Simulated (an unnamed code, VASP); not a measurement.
Two plane-wave programs on CsMg3

Contents of INCAR:

```
SYSTEM = CsMg3
PREC = Accurate
ENCUT = 600
EDIFF = 1E-7
ISMEAR = -1
SIGMA = 0.05
LREAL = .False.
LASPH = .True.
NELM = 60
ALGO = Normal
ISIF = 3
LWAVE = .False.
LCHARG = .False.
GGA = RP
IBRION = 2
NSW = 60
EDIFFG = -0.02
```

KPOINTS

```
Automatic mesh
0
Gamma
  5 5 3
  0 0 0
```

File POSCAR:

```
CsMg3
1.0
    3.7526040000      0.0000000000      0.0000000000
    0.0000000000      4.9007570000      0.0000000000
    0.0000000000      0.0000000000      8.4345170000
Cs Mg
1 3
Direct
    0.5000000000      0.0000000000      0.1375930000
    0.5000000000      0.5000000000      0.7490380000
    0.0000000000      0.5000000000      0.4491800000
    0.0000000000      0.0000000000      0.6641890000
```

Contents of input.yaml:

```yaml
crystal:
  lattice:
    - [3.752604, 0.0, 0.0]
    - [0.0, 4.900757, 0.0]
    - [0.0, 0.0, 8.434517]
  atoms:
    - { symbol: Cs, position: [0.5, 0.0, 0.137593] }
    - { symbol: Mg, position: [0.5, 0.5, 0.749038] }
    - { symbol: Mg, position: [0.0, 0.5, 0.44918] }
    - { symbol: Mg, position: [0.0, 0.0, 0.664189] }
hamiltonian:
  xc: rpbe
  pseudopotentials: { kind: paw }
kpoints:
  mp_grid: { grid: [5, 5, 3] }
scf:
  occupations: { method: fermi_dirac, width: 0.05 }
output:
  forces: true
  stress: true
  eigenvalues: true
relax:
  f_tol: 0.01
  max_steps: 40
  cell: { stress_tol: 0.05 }
```

The cell comes from a database or a generator and needn't be the stable form of this composition.

Alike in both runs: task relaxation of cell and atoms; functional RPBE; k mesh 5 × 5 × 3; occupations fermi-dirac, width 0.05 eV; no spin polarisation.

|  | VASP | unnamed code |
| --- | --- | --- |
| version | VASP 6.6.1 | unnamed code |
| potentials or method | VASP PAW PBE potentials, release 64 (Cs_sv, Mg) | unnamed-code PAW |
| plane-wave cutoff (eV) | 600 | 420 |
| valence electrons in the cell | 15 | 39 |

VASP gave:

```
gap on the k mesh at the Fermi level, each at its own relaxed structure (eV) : none
relaxed volume (Å³/atom)                                                     : 40.59
relaxed cell length with the largest relative difference (Å)                 : 8.550
energy change over the relaxation (meV/atom)                                 : -10
```

Q: What did the unnamed code give for the same quantities?

A: gap on the k mesh at the Fermi level, each at its own relaxed structure (eV): none; relaxed volume (Å³/atom): 40.56; relaxed cell length with the largest relative difference (Å): 8.438; energy change over the relaxation (meV/atom): -11.

A gap of «none» marks a metal or a gap that the smearing closes. The two sets of potentials don't hold the same shells in valence.

Caveats: the PAW data sets were made with another functional, which shifts forces and pressure a little (VASP); the plane-wave basis is chosen anew once the cell has moved, so the energies of steps on either side of that aren't comparable (unnamed code); the PAW data sets come from PBE, with cores solved anew for the run's functional, which leaves a small shift of forces and pressure (unnamed code). Spin-orbit coupling is left out, which matters for the levels of Cs.

Time and hardware:

|  | VASP | unnamed code |
| --- | --- | --- |
| wall time | not given | 40 s |
| run on | 1 core | 2 threads |
| processor | Intel Xeon 6975P-C (Granite Rapids) | Arm Neoverse V1 |
| launch command | `mpirun -np 1 vasp_std > vasp.out` | `dft run input.yaml --threads 2 --pin off --max-ram 5632MiB --backend cpu --events-out ev --progress --plain --runs-dir out` |

Each time is that of a single run on a shared host, so it is rough. The unnamed code's time covers its whole relaxation, of 10 steps. The unnamed code was a development build.
